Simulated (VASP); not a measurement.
# Hf2H2Pd (I4/mmm) in VASP: further runs

One crystal, Hf2H2Pd, is run at these levels: RPBE, r2SCAN; tasks: single point.

All numbers are computed with VASP 6.6.1; they aren't measurements. Logs are shortened: lines on timing, memory, paths and dates and some standing lists are left out, and cuts for length are marked.

## Step 1: The structure

It takes space group I4/mmm (No. 139, tetragonal). Conventional cell: a = 3.241 Å, b = 3.241 Å, c = 12.062 Å, α = 90.00°, β = 90.00°, γ = 90.00°. Hf (site symmetry 4mm) is surrounded by 4 H at 2.08 Å. Around Pd (site symmetry 4/mmm) lie 8 Hf at 2.86 Å and 4 Pd at 3.24 Å. Around H (site symmetry -4m2) lie 4 Hf at 2.08 Å and 4 H at 2.29 Å.

The cell comes from a database or a generator and needn't be the stable form of this composition.

## Step 2: Single point, RPBE

Contents of INCAR:

```
PREC = Accurate
ENCUT = 520
EDIFF = 1E-7
ISMEAR = 0
SIGMA = 0.02
LREAL = F
LASPH = T
NELM = 60
ALGO = Fast
ISIF = 2
LWAVE = F
LCHARG = F
GGA = RP
```

Contents of KPOINTS:

```
regular mesh
0
Gamma
  11 11 11
```

Contents of POSCAR:

```
Hf2H2Pd
1.0
   -1.6204480000      1.6204480000      6.0309150000
    1.6204480000     -1.6204480000      6.0309150000
    1.6204480000      1.6204480000     -6.0309150000
Hf Pd H
2 1 2
Direct
    0.3586350000      0.3586350000      0.0000000000
    0.6413650000      0.6413650000      0.0000000000
    0.0000000000      0.0000000000      0.0000000000
    0.2500000000      0.7500000000      0.5000000000
    0.7500000000      0.2500000000      0.5000000000
```

Potentials or basis: VASP PAW PBE potentials, release 64 (Hf_pv, Pd, H).

On the command line:

```bash
> cat potpaw_PBE.64/Hf_pv/POTCAR potpaw_PBE.64/Pd/POTCAR potpaw_PBE.64/H/POTCAR > POTCAR
> mpirun -np 1 vasp_std > vasp.out
```

OUTCAR:

```text
PREC = Accurate
   ENCUT = 520
   EDIFF = 1E-7
   ISMEAR = 0
   LREAL = F
   LASPH = T
   NELM = 60
   ISIF = 2
   GGA = RP

 ion  position               nearest neighbor table
   1  0.359  0.359  0.000-   4 2.08   5 2.08   4 2.08   5 2.08   3 2.86   3 2.86   3 2.86   3 2.86
                             2 3.41   2 3.48   2 3.48   2 3.48   2 3.48
   2  0.641  0.641  0.000-   4 2.08   5 2.08   4 2.08   5 2.08   3 2.86   3 2.86   3 2.86   3 2.86
                             1 3.41   1 3.48   1 3.48   1 3.48   1 3.48
   3  0.000  0.000  0.000-   2 2.86   2 2.86   2 2.86   1 2.86   2 2.86   1 2.86   1 2.86   1 2.86

   4  0.250  0.750  0.500-   1 2.08   2 2.08   1 2.08   2 2.08
   5  0.750  0.250  0.500-   1 2.08   2 2.08   1 2.08   2 2.08

  LATTYP: Found a body centered tetragonal cell.
 ALAT       =     3.2408960000
 C/A-ratio  =     3.7217578102

  Lattice vectors:

 A1 = (  -1.6204480000,   1.6204480000,   6.0309150000)
 A2 = (   1.6204480000,  -1.6204480000,   6.0309150000)
 A3 = (   1.6204480000,   1.6204480000,  -6.0309150000)

Analysis of symmetry for initial positions (statically):
=====================================================================
 Subroutine PRICEL returns:
 Original cell was already a primitive cell.

 Routine SETGRP: Setting up the symmetry group for a
 body centered tetragonal supercell.

 Subroutine GETGRP returns: Found 16 space group operations
 (whereof 16 operations were pure point group operations)
 out of a pool of 16 trial point group operations.

The static configuration has the point symmetry D_4h.

Analysis of symmetry for dynamics (positions and initial velocities):
=====================================================================
 Subroutine PRICEL returns:
 Original cell was already a primitive cell.

 Routine SETGRP: Setting up the symmetry group for a
 body centered tetragonal supercell.

 Subroutine GETGRP returns: Found 16 space group operations
 (whereof 16 operations were pure point group operations)
 out of a pool of 16 trial point group operations.

The dynamic configuration has the point symmetry D_4h.

 Subroutine INISYM returns: Found 16 space group operations
 (whereof 16 operations are pure point group operations),
 and found     1 'primitive' translations

----------------------------------------------------------------------------------------

                                     Primitive cell

  volume of cell :      63.3452

  direct lattice vectors                    reciprocal lattice vectors
    -1.620448000  1.620448000  6.030915000     0.000000000  0.308556646  0.082906159
     1.620448000 -1.620448000  6.030915000     0.308556646  0.000000000  0.082906159
     1.620448000  1.620448000 -6.030915000     0.308556646  0.308556646  0.000000000

  length of vectors
     6.451638488  6.451638488  6.451638488     0.319500603  0.319500603  0.436364994

  position of ions in fractional coordinates (direct lattice)
     0.358635000  0.358635000  0.000000000
     0.641365000  0.641365000  0.000000000
     0.000000000  0.000000000  0.000000000
     0.250000000  0.750000000  0.500000000
     0.750000000  0.250000000  0.500000000

  ion indices of the primitive-cell ions
   primitive index   ion index
                 1           1
                 2           2
                 3           3
                 4           4
                 5           5

----------------------------------------------------------------------------------------

 KPOINTS: regular mesh

Automatic generation of k-mesh.
 Grid dimensions read from file:
 generate k-points for:   11   11   11

 Generating k-lattice:

  Cartesian coordinates                     Fractional coordinates (reciprocal lattice)
     0.000000000  0.028050604  0.007536924     0.090909091  0.000000000  0.000000000
     0.028050604  0.000000000  0.007536924     0.000000000  0.090909091  0.000000000
     0.028050604  0.028050604  0.000000000     0.000000000  0.000000000  0.090909091

  Length of vectors
     0.029045509  0.029045509  0.039669545

  Shift w.r.t. Gamma in fractional coordinates (k-lattice)
     0.000000000  0.000000000  0.000000000

 Subroutine IBZKPT returns following result:
 ===========================================

 Found    126 irreducible k-points:

 Following reciprocal coordinates:
            Coordinates               Weight
  0.000000  0.000000  0.000000      1.000000
  0.090909 -0.000000  0.000000      8.000000
  0.181818 -0.000000  0.000000      8.000000
  0.272727  0.000000 -0.000000      8.000000
  0.363636 -0.000000  0.000000      8.000000
  0.454545 -0.000000  0.000000      8.000000
[... 16 lines left out ...]
 -0.272727  0.181818  0.000000     16.000000
 -0.181818  0.181818  0.000000      4.000000
 [... further k-points ...]
   k-points           NKPTS =    126   k-points in BZ     NKDIM =    126   number of bands    NBANDS=     20
   number of dos      NEDOS =    301   number of ions     NIONS =      5
   total plane-waves  NPLWV = 110592
   dimension x,y,z NGX =    48 NGY =   48 NGZ =   48
   dimension x,y,z NGXF=    96 NGYF=   96 NGZF=   96
   ions per type =               2   1   2
   NGX,Y,Z   is equivalent  to a cutoff of  12.37, 12.37, 12.37 a.u.
   NGXF,Y,Z  is equivalent  to a cutoff of  24.74, 24.74, 24.74 a.u.
 SYSTEM =  unknown system
   PREC   = accura    normal or accurate (medium, high low for compatibility)
   ISTART =      0    job   : 0-new  1-cont  2-samecut
   ICHARG =      2    charge: 1-file 2-atom 10-const
   ISPIN  =      1    spin polarized calculation?
   LNONCOLLINEAR =      F non collinear calculations
   LSORBIT =      F    spin-orbit coupling
   LASPH  =      T    aspherical Exc in radial PAW
   ENCUT  =  520.0 eV  38.22 Ry    6.18 a.u.  12.00 12.00 12.00*2*pi/ulx,y,z
   NELM   =     60;   NELMIN=  2; NELMDL= -5     # of ELM steps
   EDIFF  = 0.1E-06   stopping-criterion for ELM
   LREAL  =      F    real-space projection
   EDIFFG = 0.1E-05   stopping-criterion for IOM
   NSW    =      0    number of steps for IOM
   IBRION =     -1    ionic relax: 0-MD 1-quasi-New 2-CG
   NFREE  =      0    steps in history (QN), initial steepest desc. (CG)
   ISIF   =      2    stress and relaxation
   ISYM   =      2    0-nonsym 1-usesym 2-fastsym
   POTIM  = 0.5000    time-step for ionic-motion
   TEBEG  =    0.0;   TEEND  =   0.0 temperature during run
   PSTRESS=    0.0 pullay stress
   NELECT =      32.0000    total number of electrons
   NUPDOWN=      -1.0000    fix difference up-down
   EMIN   =  10.00;   EMAX   =-10.00  energy-range for DOS
   EFERMI =   0.00;   METHOD = LEGACY
   ISMEAR =     0;   SIGMA  =   0.02  broadening in eV -4-tet -1-fermi 0-gaus
   EFERMI_NEDOS =   21; number of points for ismear=-14 and -15
   IALGO  =     68    algorithm
   IMIX   =      4    mixing-type and parameters
     AMIX     =   0.40;   BMIX     =  1.00
     AMIX_MAG =   1.60;   BMIX_MAG =  1.00
  volume/ion in A,a.u.               =      12.67        85.49
  Fermi-wavevector in a.u.,A,eV,Ry     =   1.303828  2.463878 23.129467  1.699968
  Thomas-Fermi vector in A             =   2.434804
   LORBIT       =      0    0 simple, 1 ext, 2 COOP (PROOUT), +10 PAW based schemes
   GGA     = RP    functional components
   LHFCALC =     F    Hartree Fock is set to
   AEXX    =    0.0000 exact exchange contribution
   IVDW    =     0    specifies the selected vdW correction
   LEPSILON=     F    determine dielectric tensor
   LRPA    =     F    only Hartree local field effects (RPA)
 non-spin polarized calculation
 RMM-DIIS sequential band-by-band and
 Gauss-broadening in eV      SIGMA  =   0.02
  energy-cutoff  :      520.00
  volume of cell :       63.35
 maximum number of plane-waves:      1726
   NGX = 23   NGY = 23   NGZ = 23

 number of electron      31.9999999 magnetization

 Free energy of the ion-electron system (eV)
  ---------------------------------------------------
  ext. energy  EPLUGINS =         0.00000000
  ---------------------------------------------------
  free energy    TOTEN  =       -32.93089938 eV

  energy without entropy =      -32.92998469  energy(sigma->0) =      -32.93044203

 E-fermi :   6.6685     XC(G=0): -11.7267

 val. band max:        6.6655327715   @ k =  -0.1818   0.4545   0.1818
 cond. band min:       6.6749951533   @ k =  -0.0909  -0.2727   0.0909
 fundamental gap:      0.0094623819
 Fermi energy:         6.6685400884

 k-point     1 :       0.0000    0.0000    0.0000
  band No.  band energies     occupation
      1     -24.8357      2.00000
      2     -24.5105      2.00000
      3     -24.4480      2.00000
      4     -24.4480      2.00000
      5     -24.4023      2.00000
      6     -24.4023      2.00000
[... 12 lines left out ...]
     19       8.3960      0.00000
     20       9.1763      0.00000

 k-point     2 :       0.0909   -0.0000    0.0000
  band No.  band energies     occupation
      1     -24.8272      2.00000
      2     -24.5199      2.00000
      3     -24.4691      2.00000
      4     -24.4446      2.00000
      5     -24.4316      2.00000
      6     -24.4011      2.00000
[... 12 lines left out ...]
     19       8.3133      0.00000
     20       9.1776      0.00000

 k-point     3 :       0.1818   -0.0000    0.0000
  band No.  band energies     occupation
      1     -24.8052      2.00000
      2     -24.5723      2.00000
      3     -24.5085      2.00000
      4     -24.4977      2.00000
      5     -24.4355      2.00000
      6     -24.3979      2.00000
[... 12 lines left out ...]
     19       8.2182      0.00000
     20       8.9734      0.00000

 k-point     4 :       0.2727    0.0000   -0.0000
  band No.  band energies     occupation
      1     -24.7821      2.00000
      2     -24.6647      2.00000
      3     -24.5952      2.00000
      4     -24.5160      2.00000
      5     -24.4230      2.00000
      6     -24.3941      2.00000
[... 429 lines left out ...]
 k-point    23 :      -0.2727    0.1818    0.0000
  band No.  band energies     occupation
      1     -24.7687      2.00000
      2     -24.6455      2.00000
      3     -24.5960      2.00000
      4     -24.5435      2.00000
      5     -24.4953      2.00000
      6     -24.4891      2.00000
[... 12 lines left out ...]
     19       8.0529      0.00000
     20       8.3626      0.00000

 k-point    24 :      -0.1818    0.1818    0.0000
  band No.  band energies     occupation
      1     -24.7870      2.00000
      2     -24.5593      2.00000
      3     -24.5506      2.00000
      4     -24.5180      2.00000
      5     -24.4881      2.00000
      6     -24.4801      2.00000
[... 12 lines left out ...]
     19       8.2353      0.00000
     20       8.4590      0.00000

 [... further k-points ...]

------------------------ aborting loop because EDIFF is reached ----------------------------------------

  FORCE on cell =-STRESS in cart. coord.  units (eV):
  Direction    XX          YY          ZZ          XY          YZ          ZX
  --------------------------------------------------------------------------------------
  -------------------------------------------------------------------------------------
  Total        1.0784550      1.0784550      1.1655938      0.0000000     -0.0000000      0.0000000
  in kB       27.2771651     27.2771651     29.4811497      0.0000000     -0.0000000      0.0000000
  external PRESSURE =      28.0118266 kB  Pullay stress =       0.0000000 kB

 VOLUME and BASIS-vectors are now :
 -----------------------------------------------------------------------------
  energy-cutoff  :      520.00
  volume of cell :       63.35
      direct lattice vectors                 reciprocal lattice vectors
    -1.620448000  1.620448000  6.030915000     0.000000000  0.308556646  0.082906159
     1.620448000 -1.620448000  6.030915000     0.308556646  0.000000000  0.082906159
     1.620448000  1.620448000 -6.030915000     0.308556646  0.308556646  0.000000000

 POSITION                                       TOTAL-FORCE (eV/Angst)
 -----------------------------------------------------------------------------------
      0.00000      0.00000      4.32579        -0.000000     -0.000000     -0.137065
      0.00000      0.00000      7.73604         0.000000      0.000000      0.137065
      0.00000      0.00000      0.00000         0.000000      0.000000      0.000000
      1.62045     -0.00000      3.01546         0.000000      0.000000      0.000000
     -0.00000      1.62045      3.01546         0.000000      0.000000      0.000000
 -----------------------------------------------------------------------------------
    total drift:                                0.000000      0.000000     -0.000000

  FREE ENERGIE OF THE ION-ELECTRON SYSTEM (eV)
  ---------------------------------------------------
  free  energy   TOTEN  =       -32.9308993766 eV

  energy  without entropy=      -32.9299846852  energy(sigma->0) =      -32.93044203
```

Wall time 4.7 min (1 thread of Intel Xeon 6975P-C (Granite Rapids), shared host); peak memory 0.46 GiB.

What came out:

- Free energy: -32.9309 eV
- Pressure: 2.8 GPa
- Largest force: 0.137 eV/Å
- Band gap on the k mesh: none (metal or under the smearing width)

Forces on the atoms (eV/Å):
```
Hf   0.000  0.000 -0.137
Hf   0.000  0.000  0.137
Pd   0.000  0.000  0.000
H    0.000  0.000  0.000
H    0.000  0.000  0.000
```

Stress tensor (GPa, compression positive):
```
2.73 0.00 0.00
0.00 2.73 0.00
0.00 0.00 2.95
```

Levels at points of the mesh, in eV from the Fermi level:
| k point | band 14 | band 15 | band 16 | band 17 | band 18 | band 19 |
| --- | --- | --- | --- | --- | --- | --- |
| (0.00, 0.00, 0.00) | -3.35 | -2.99 | -0.01 | 1.24 | 1.73 | 1.73 |

Caveat: the PAW data sets were made with another functional, which shifts forces and pressure a little. The run has no spin-orbit coupling, so splittings on Hf are missing.

## Step 3: Single point, RPBE

Contents of run.py:

```python
from ase import Atoms
from ase.calculators.vasp import Vasp
from ase.dft.bandgap import bandgap

atoms = Atoms(
    ['Hf', 'Hf', 'Pd', 'H', 'H'],
    cell=[[-1.620448, 1.620448, 6.030915], [1.620448, -1.620448, 6.030915], [1.620448, 1.620448, -6.030915]],
    scaled_positions=[[0.358635, 0.358635, 0.0], [0.641365, 0.641365, 0.0], [0.0, 0.0, 0.0], [0.25, 0.75, 0.5], [0.75, 0.25, 0.5]],
    pbc=True,
)
calc = Vasp(
    directory='calc',
    xc='rpbe',
    pp='PBE',
    setups='materialsproject',
    prec='Accurate',
    encut=520,
    ediff=1e-06,
    ismear=0,
    sigma=0.02,
    lreal=False,
    lasph=True,
    nelm=80,
    algo='Normal',
    isif=2,
    lwave=False,
    lcharg=False,
    kpts=[11, 11, 11],
    gamma=True,
    nbands=24,
)
atoms.calc = calc

print('energy (eV):', atoms.get_potential_energy())
print('free energy (eV):', atoms.get_potential_energy(force_consistent=True))
print('forces (eV/A):')
print(atoms.get_forces())
print('stress (eV/A^3, Voigt):', atoms.get_stress())
print('Fermi level (eV):', calc.get_fermi_level())
gap, top, bottom = bandgap(calc)
print('band gap (eV):', gap, 'from (spin, k, band)', top, 'to', bottom)
```

Potentials or basis: VASP PAW PBE potentials, release 64 (Hf_pv, Pd, H).

On the command line:

```bash
> python run.py
```

Run time: 2.8 min. Hardware: 1 thread of Intel Xeon 6975P-C (Granite Rapids), shared host; peak memory 0.45 GiB.

Results (log left out):

- Free energy: -32.9309 eV
- Pressure: 2.8 GPa
- Largest force: 0.137 eV/Å
- Band gap on the k mesh: none (metal or under the smearing width)

Forces in eV/Å, atoms in the order of the input:
```
Hf   0.000  0.000 -0.137
Hf   0.000  0.000  0.137
Pd   0.000  0.000  0.000
H    0.000  0.000  0.000
H    0.000  0.000  0.000
```

Stress tensor (GPa, compression positive):
```
2.75 0.00 0.00
0.00 2.75 0.00
0.00 0.00 2.97
```

Levels at points of the mesh, in eV from the Fermi level:
```
           k point  band 14  band 15  band 16  band 17  band 18  band 19
(0.00, 0.00, 0.00)    -3.35    -2.99    -0.01     1.24     1.73     1.73
```

Caveat: the PAW data sets were made with another functional, which shifts forces and pressure a little. The run has no spin-orbit coupling, so splittings on Hf are missing.

## Step 4: Single point, r2SCAN

Contents of run.py:

```python
from ase.calculators.vasp import Vasp
from ase.dft.bandgap import bandgap
from ase.io import read

atoms = read('Hf2H2Pd.cif')
calc = Vasp(
    directory='calc',
    xc='r2scan',
    pp='PBE',
    setups={'base': 'minimal', 'Hf': '_pv', 'H': '_s'},
    prec='Accurate',
    encut=400,
    ediff=1e-07,
    ismear=0,
    sigma=0.05,
    lreal=False,
    lasph=True,
    nelm=80,
    algo='Normal',
    isif=2,
    lwave=False,
    lcharg=False,
    lmixtau=True,
    kpts=[11, 11, 11],
    gamma=True,
)
atoms.calc = calc

print('energy (eV):', atoms.get_potential_energy())
print('free energy (eV):', atoms.get_potential_energy(force_consistent=True))
print('forces (eV/A):')
print(atoms.get_forces())
print('stress (eV/A^3, Voigt):', atoms.get_stress())
print('Fermi level (eV):', calc.get_fermi_level())
gap, top, bottom = bandgap(calc)
print('band gap (eV):', gap, 'from (spin, k, band)', top, 'to', bottom)
```

Contents of Hf2H2Pd.cif:

```cif
data_Hf2H2Pd
_cell_length_a 6.45163849
_cell_length_b 6.45163849
_cell_length_c 6.45163849
_cell_angle_alpha 150.90666911
_cell_angle_beta 150.90666911
_cell_angle_gamma 41.61211826
_space_group_name_H-M_alt 'P1'
_space_group_name_Hall 'P 1'
_space_group_IT_number 1
loop_
_space_group_symop_operation_xyz
'x,y,z'
loop_
_atom_site_label
_atom_site_type_symbol
_atom_site_symmetry_multiplicity
_atom_site_Wyckoff_symbol
_atom_site_fract_x
_atom_site_fract_y
_atom_site_fract_z
_atom_site_occupancy
Hf1 Hf 1 a 0.3586350000 0.3586350000 0.0000000000 1
Hf2 Hf 1 a 0.6413650000 0.6413650000 0.0000000000 1
Pd1 Pd 1 a 0.0000000000 0.0000000000 0.0000000000 1
H1 H 1 a 0.2500000000 0.7500000000 0.5000000000 1
H2 H 1 a 0.7500000000 0.2500000000 0.5000000000 1
```

Potentials or basis: VASP PAW PBE potentials, release 64 (Hf_pv, Pd, H_s).

On the command line:

```bash
> python run.py
```

Run time: 14 min. Hardware: 1 thread of Intel Xeon 6975P-C (Granite Rapids), shared host; peak memory 0.35 GiB.

It converged, with:

```yaml
Free_energy: -122.9972 eV
Pressure: -3.1 GPa
Largest_force: 0.098 eV/Å
Band_gap_on_the_k_mesh: none (metal or under the smearing width)
```

Forces in eV/Å, atoms in the order of the input:
```
Hf  -0.091 -0.035  0.000
Hf   0.091  0.035  0.000
Pd   0.000  0.000  0.000
H    0.000  0.000  0.000
H    0.000  0.000  0.000
```

Stress tensor (GPa, compression positive):
```
-3.40 -0.16  0.00
-0.16 -3.05  0.00
 0.00  0.00 -2.99
```

Levels at points of the mesh, in eV from the Fermi level:
| k point | band 12 | band 13 | band 14 | band 15 | band 16 | band 17 | band 18 | band 19 | band 20 |
| --- | --- | --- | --- | --- | --- | --- | --- | --- | --- |
| (0.00, 0.00, 0.00) | -3.61 | -3.50 | -3.50 | -3.12 | 0.03 | 1.33 | 1.86 | 1.86 | 2.65 |

Caveat: the PAW data sets were made with another functional, which shifts forces and pressure a little.
